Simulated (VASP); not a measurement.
# ZnSe (F-43m) in VASP: single point with HSE06

Aim: the single point of ZnSe with HSE06.

Everything below comes from runs of VASP 6.6.1. Logs are shortened: lines on timing, memory, paths and dates and some standing lists are left out, and cuts for length are marked.

**What was measured.**

From “Alloy Disordering Effects on the Thermal Conductivity and Energy Gap Temperature Dependence of Cd1−xZnxSe Ternary Crystals Grown by the Bridgman Method”, 2023, pmc:10253836, for a bulk crystal of ZnSe at 300 K: band gap 2.695 ± 0.003 eV (an exciton energy, a little under the gap).

How close the calculation comes is told below.

## Step 1: The cell of the first run

The structure is cubic, space group F-43m (No. 216). The conventional cell has a = 5.665 Å, b = 5.665 Å, c = 5.665 Å, α = 90.00°, β = 90.00°, γ = 90.00°. Zn (site symmetry -43m) has 4 Se at 2.45 Å within 3.2 Å. Se (site symmetry -43m) has 4 Zn at 2.45 Å within 3.2 Å.

## Step 2: Single point, HSE06

POSCAR

```
ZnSe
1.0
    0.0000000000      2.8324246733      2.8324246733
    2.8324246733      0.0000000000      2.8324246733
    2.8324246733      2.8324246733      0.0000000000
Zn Se
1 1
Direct
    0.0000000000      0.0000000000      0.0000000000
    0.2500000000      0.2500000000      0.2500000000
```

INCAR.step1

```
SYSTEM = ZnSe
PREC = Accurate
ENCUT = 400
EDIFF = 1E-5
ISMEAR = 0
SIGMA = 0.01
LREAL = .FALSE.
LASPH = .TRUE.
NELM = 120
ALGO = Normal
ISIF = 2
LWAVE = .TRUE.
LCHARG = .FALSE.
GGA = PE
NBANDS = 16
GGA_COMPAT = .FALSE.
```

INCAR.step2

```
SYSTEM = ZnSe
PREC = Accurate
ENCUT = 400
EDIFF = 1E-6
ISMEAR = 0
SIGMA = 0.01
LREAL = .FALSE.
LASPH = .TRUE.
NELM = 120
ALGO = Normal
ISIF = 2
LWAVE = .FALSE.
LCHARG = .FALSE.
GGA = PE
LHFCALC = .TRUE.
HFSCREEN = 0.2079
PRECFOCK = Normal
ISTART = 1
NBANDS = 16
GGA_COMPAT = .FALSE.
```

KPOINTS

```
Automatic mesh
0
G
  6 6 6
  0 0 0
```

Potentials or basis: VASP PAW PBE potentials, release 64 (Zn, Se).

On the command line:

```console
$ cat potpaw_PBE.64/Zn/POTCAR potpaw_PBE.64/Se/POTCAR > POTCAR
$ cp INCAR.step1 INCAR
$ mpirun -np 1 vasp_std > vasp.out
$ cp INCAR.step2 INCAR
$ mpirun -np 1 vasp_std > vasp.out
```

OUTCAR:

```text
SYSTEM = ZnSe
   PREC = Accurate
   ENCUT = 400
   EDIFF = 1E-6
   ISMEAR = 0
   LREAL = .FALSE.
   LASPH = .TRUE.
   NELM = 120
   ISIF = 2
   GGA = PE
   LHFCALC = .TRUE.
   HFSCREEN = 0.2079
   PRECFOCK = Normal
   ISTART = 1

 ion  position               nearest neighbor table
   1  0.000  0.000  0.000-   2 2.45   2 2.45   2 2.45   2 2.45
   2  0.250  0.250  0.250-   1 2.45   1 2.45   1 2.45   1 2.45

  LATTYP: Found a face centered cubic cell.
 ALAT       =     5.6648493466

  Lattice vectors:

 A1 = (   0.0000000000,   2.8324246733,   2.8324246733)
 A2 = (   2.8324246733,   0.0000000000,   2.8324246733)
 A3 = (   2.8324246733,   2.8324246733,   0.0000000000)

Analysis of symmetry for initial positions (statically):
=====================================================================
 Subroutine PRICEL returns:
 Original cell was already a primitive cell.

 Routine SETGRP: Setting up the symmetry group for a
 face centered cubic supercell.

 Subroutine GETGRP returns: Found 24 space group operations
 (whereof 24 operations were pure point group operations)
 out of a pool of 48 trial point group operations.

The static configuration has the point symmetry T_d .

Analysis of symmetry for dynamics (positions and initial velocities):
=====================================================================
 Subroutine PRICEL returns:
 Original cell was already a primitive cell.

 Routine SETGRP: Setting up the symmetry group for a
 face centered cubic supercell.

 Subroutine GETGRP returns: Found 24 space group operations
 (whereof 24 operations were pure point group operations)
 out of a pool of 48 trial point group operations.

The dynamic configuration has the point symmetry T_d .

 Subroutine INISYM returns: Found 24 space group operations
 (whereof 24 operations are pure point group operations),
 and found     1 'primitive' translations

----------------------------------------------------------------------------------------

                                     Primitive cell

  volume of cell :      45.4470

  direct lattice vectors                    reciprocal lattice vectors
     0.000000000  2.832424673  2.832424673    -0.176527201  0.176527201  0.176527201
     2.832424673  0.000000000  2.832424673     0.176527201 -0.176527201  0.176527201
     2.832424673  2.832424673  0.000000000     0.176527201  0.176527201 -0.176527201

  length of vectors
     4.005653387  4.005653387  4.005653387     0.305754081  0.305754081  0.305754081

  position of ions in fractional coordinates (direct lattice)
     0.000000000  0.000000000  0.000000000
     0.250000000  0.250000000  0.250000000

  ion indices of the primitive-cell ions
   primitive index   ion index
                 1           1
                 2           2

----------------------------------------------------------------------------------------

 KPOINTS: Automatic mesh

Automatic generation of k-mesh.
 Grid dimensions read from file:
 generate k-points for:    6    6    6

 Generating k-lattice:

  Cartesian coordinates                     Fractional coordinates (reciprocal lattice)
    -0.029421200  0.029421200  0.029421200     0.166666667  0.000000000  0.000000000
     0.029421200 -0.029421200  0.029421200     0.000000000  0.166666667  0.000000000
     0.029421200  0.029421200 -0.029421200     0.000000000  0.000000000  0.166666667

  Length of vectors
     0.050959014  0.050959014  0.050959014

  Shift w.r.t. Gamma in fractional coordinates (k-lattice)
     0.000000000  0.000000000  0.000000000

 Subroutine IBZKPT returns following result:
 ===========================================

 Found     16 irreducible k-points:

 Following reciprocal coordinates:
            Coordinates               Weight
  0.000000  0.000000  0.000000      1.000000
  0.166667  0.000000  0.000000      8.000000
  0.333333  0.000000  0.000000      8.000000
  0.500000  0.000000  0.000000      4.000000
  0.166667  0.166667  0.000000      6.000000
  0.333333  0.166667  0.000000     24.000000
[... 8 lines left out ...]
 -0.333333  0.333333  0.166667     24.000000
 -0.333333  0.500000  0.166667     12.000000
   k-points           NKPTS =     16   k-points in BZ     NKDIM =    216   number of bands    NBANDS=     16
   number of dos      NEDOS =    301   number of ions     NIONS =      2
   total plane-waves  NPLWV =  21952
   dimension x,y,z NGX =    28 NGY =   28 NGZ =   28
   dimension x,y,z NGXF=    56 NGYF=   56 NGZF=   56
   ions per type =               1   1
   NGX,Y,Z   is equivalent  to a cutoff of  11.62, 11.62, 11.62 a.u.
   NGXF,Y,Z  is equivalent  to a cutoff of  23.24, 23.24, 23.24 a.u.
 SYSTEM =  ZnSe
   PREC   = accura    normal or accurate (medium, high low for compatibility)
   ISTART =      1    job   : 0-new  1-cont  2-samecut
   ICHARG =      0    charge: 1-file 2-atom 10-const
   ISPIN  =      1    spin polarized calculation?
   LNONCOLLINEAR =      F non collinear calculations
   LSORBIT =      F    spin-orbit coupling
   LASPH  =      T    aspherical Exc in radial PAW
   ENCUT  =  400.0 eV  29.40 Ry    5.42 a.u.   6.53  6.53  6.53*2*pi/ulx,y,z
   NELM   =    120;   NELMIN=  2; NELMDL=  0     # of ELM steps
   EDIFF  = 0.1E-05   stopping-criterion for ELM
   LREAL  =      F    real-space projection
   EDIFFG = 0.1E-04   stopping-criterion for IOM
   NSW    =      0    number of steps for IOM
   IBRION =     -1    ionic relax: 0-MD 1-quasi-New 2-CG
   NFREE  =      0    steps in history (QN), initial steepest desc. (CG)
   ISIF   =      2    stress and relaxation
   ISYM   =      3    0-nonsym 1-usesym 2-fastsym
   POTIM  = 0.5000    time-step for ionic-motion
   TEBEG  =    0.0;   TEEND  =   0.0 temperature during run
   PSTRESS=    0.0 pullay stress
   NELECT =      18.0000    total number of electrons
   NUPDOWN=      -1.0000    fix difference up-down
   EMIN   =  10.00;   EMAX   =-10.00  energy-range for DOS
   EFERMI =   0.00;   METHOD = LEGACY
   ISMEAR =     0;   SIGMA  =   0.01  broadening in eV -4-tet -1-fermi 0-gaus
   EFERMI_NEDOS =   21; number of points for ismear=-14 and -15
   IALGO  =     38    algorithm
   IMIX   =      1    mixing-type and parameters
     AMIX     =   0.40;   BMIX     =  1.00
     AMIX_MAG =   1.60;   BMIX_MAG =  1.00
  volume/ion in A,a.u.               =      22.72       153.35
  Fermi-wavevector in a.u.,A,eV,Ry     =   1.202257  2.271936 19.666157  1.445422
  Thomas-Fermi vector in A             =   2.338043
   LORBIT       =      0    0 simple, 1 ext, 2 COOP (PROOUT), +10 PAW based schemes
   GGA     = PE    functional components
   LHFCALC =     T    Hartree Fock is set to
   PRECFOCK=normal    Normal, Fast or Accurate (Low or Medium for compatibility)
   ENCUT4O =  -1.0   cutoff for four orbital integrals eV
   NKREDX  =     1    reduce k-point grid by
   NKREDY  =     1    reduce k-point grid by
   NKREDZ  =     1    reduce k-point grid by
   AEXX    =    0.2500 exact exchange contribution
   HFSCREEN=    0.2079 screening length (either q_TF or 0.3 A-1)
   HFSCREENC=   0.2079 screening length for correlation (either q_TF or 0.3 A-1)
   ENCUTFOCK=  -1.0 apply spherical cutoff to Coloumb kernel
   IVDW    =     0    specifies the selected vdW correction
   LEPSILON=     F    determine dielectric tensor
   LRPA    =     F    only Hartree local field effects (RPA)
 non-spin polarized calculation
 Gauss-broadening in eV      SIGMA  =   0.01
  energy-cutoff  :      400.00
  volume of cell :       45.45
 maximum number of plane-waves:       869
 NGX is ok and might be reduce to    28
  NGX = 20; NGY = 20; NGZ = 20

 number of electron      18.0000014 magnetization

 Free energy of the ion-electron system (eV)
  ---------------------------------------------------
  ext. energy  EPLUGINS =         0.00000000
  ---------------------------------------------------
  free energy    TOTEN  =        -7.42202999 eV

  energy without entropy =       -7.42202999  energy(sigma->0) =       -7.42202999

 E-fermi :   1.0659     XC(G=0):  -7.7417

 val. band max:        0.9737729825   @ k =   0.0000   0.0000   0.0000
 cond. band min:       3.3842424783   @ k =   0.0000   0.0000   0.0000
 fundamental gap:      2.4104694958
 Fermi energy:         1.0658727523

 k-point     1 :       0.0000    0.0000    0.0000
  band No.  band energies     occupation
      1     -13.4130      2.00000
      2      -7.2035      2.00000
      3      -7.2035      2.00000
      4      -7.2035      2.00000
      5      -6.8726      2.00000
      6      -6.8726      2.00000
[... 8 lines left out ...]
     15      13.6767      0.00000
     16      13.6767      0.00000

 k-point     2 :       0.1667    0.0000    0.0000
  band No.  band energies     occupation
      1     -13.2212      2.00000
      2      -7.1789      2.00000
      3      -7.1789      2.00000
      4      -7.1634      2.00000
      5      -6.8738      2.00000
      6      -6.8738      2.00000
[... 8 lines left out ...]
     15      12.6031      0.00000
     16      13.2974      0.00000

 k-point     3 :       0.3333    0.0000    0.0000
  band No.  band energies     occupation
      1     -12.7930      2.00000
      2      -7.1376      2.00000
      3      -7.1376      2.00000
      4      -6.9629      2.00000
      5      -6.8676      2.00000
      6      -6.8676      2.00000
[... 8 lines left out ...]
     15      13.2708      0.00000
     16      13.2708      0.00000

 k-point     4 :       0.5000    0.0000    0.0000
  band No.  band energies     occupation
      1     -12.5508      2.00000
      2      -7.1224      2.00000
      3      -7.1224      2.00000
      4      -6.8581      2.00000
      5      -6.8581      2.00000
      6      -6.6869      2.00000
[... 8 lines left out ...]
     15      15.4915      0.00000
     16      15.4915      0.00000

 k-point     5 :       0.1667    0.1667    0.0000
  band No.  band energies     occupation
      1     -13.1571      2.00000
      2      -7.1825      2.00000
      3      -7.1550      2.00000
      4      -7.1550      2.00000
      5      -6.8880      2.00000
      6      -6.8618      2.00000
[... 8 lines left out ...]
     15      14.0901      0.00000
     16      14.4526      0.00000

 k-point     6 :       0.3333    0.1667    0.0000
  band No.  band energies     occupation
      1     -12.8041      2.00000
      2      -7.1374      2.00000
      3      -7.1071      2.00000
      4      -7.0458      2.00000
      5      -6.8758      2.00000
      6      -6.8531      2.00000
[... 8 lines left out ...]
     15      14.4752      0.00000
     16      14.8326      0.00000
[... 115 lines left out ...]
 k-point    13 :       0.5000    0.5000    0.0000
  band No.  band energies     occupation
      1     -12.2614      2.00000
      2      -7.0845      2.00000
      3      -6.9803      2.00000
      4      -6.9803      2.00000
      5      -6.8293      2.00000
      6      -6.6418      2.00000
[... 8 lines left out ...]
     15      16.2845      0.00000
     16      16.7816      0.00000

 k-point    14 :       0.5000    0.3333    0.1667
  band No.  band energies     occupation
      1     -12.4981      2.00000
      2      -7.0892      2.00000
      3      -7.0756      2.00000
      4      -6.9570      2.00000
      5      -6.8565      2.00000
      6      -6.7574      2.00000
[... 8 lines left out ...]
     15      15.2937      0.00000
     16      16.7891      0.00000

 k-point    15 :      -0.3333    0.3333    0.1667
  band No.  band energies     occupation
      1     -12.3340      2.00000
      2      -7.0815      2.00000
      3      -7.0514      2.00000
      4      -6.9072      2.00000
      5      -6.8720      2.00000
      6      -6.5828      2.00000
[... 8 lines left out ...]
     15      15.4066      0.00000
     16      16.4951      0.00000

 k-point    16 :      -0.3333    0.5000    0.1667
  band No.  band energies     occupation
      1     -12.2579      2.00000
      2      -7.0697      2.00000
      3      -7.0192      2.00000
      4      -6.9385      2.00000
      5      -6.8573      2.00000
      6      -6.5573      2.00000
[... 8 lines left out ...]
     15      16.2359      0.00000
     16      16.5234      0.00000

------------------------ aborting loop because EDIFF is reached ----------------------------------------

  FORCE on cell =-STRESS in cart. coord.  units (eV):
  Direction    XX          YY          ZZ          XY          YZ          ZX
  --------------------------------------------------------------------------------------
  -------------------------------------------------------------------------------------
  Total        0.2728091      0.2728091      0.2728091     -0.0000000      0.0000000     -0.0000000
  in kB        9.6175488      9.6175488      9.6175488     -0.0000000      0.0000000     -0.0000000
  external PRESSURE =       9.6175488 kB  Pullay stress =       0.0000000 kB

 VOLUME and BASIS-vectors are now :
 -----------------------------------------------------------------------------
  energy-cutoff  :      400.00
  volume of cell :       45.45
      direct lattice vectors                 reciprocal lattice vectors
     0.000000000  2.832424673  2.832424673    -0.176527201  0.176527201  0.176527201
     2.832424673  0.000000000  2.832424673     0.176527201 -0.176527201  0.176527201
     2.832424673  2.832424673  0.000000000     0.176527201  0.176527201 -0.176527201

 POSITION                                       TOTAL-FORCE (eV/Angst)
 -----------------------------------------------------------------------------------
      0.00000      0.00000      0.00000        -0.000000     -0.000000     -0.000000
      1.41621      1.41621      1.41621         0.000000      0.000000      0.000000
 -----------------------------------------------------------------------------------
    total drift:                                0.000105      0.000082      0.000061

  FREE ENERGIE OF THE ION-ELECTRON SYSTEM (eV)
  ---------------------------------------------------
  free  energy   TOTEN  =        -7.4220299861 eV

  energy  without entropy=       -7.4220299861  energy(sigma->0) =       -7.42202999
```

Run time: 18 min. Hardware: 1 thread of Intel Xeon 6975P-C (Granite Rapids), shared host; peak memory 0.27 GiB.

Results:

- Free energy: -7.4220 eV
- Pressure: 1.0 GPa
- Band gap on the k mesh: 2.41 eV

Caveat: the PAW data sets were made with another functional, which shifts forces and pressure a little.

## Step 3: Against experiment

Step 2. Measured gap of ZnSe: 2.695 eV (an exciton energy, a little under the gap; 300 K; “Alloy Disordering Effects on the Thermal Conductivity and Energy Gap Temperature Dependence of Cd1−xZnxSe Ternary Crystals Grown by the Bridgman Method”, 2023, pmc:10253836). This calculation gives 2.41 eV (-0.28 eV). Spin-orbit coupling on Se is left out. The value is that of HSE06, without temperature or zero-point motion.
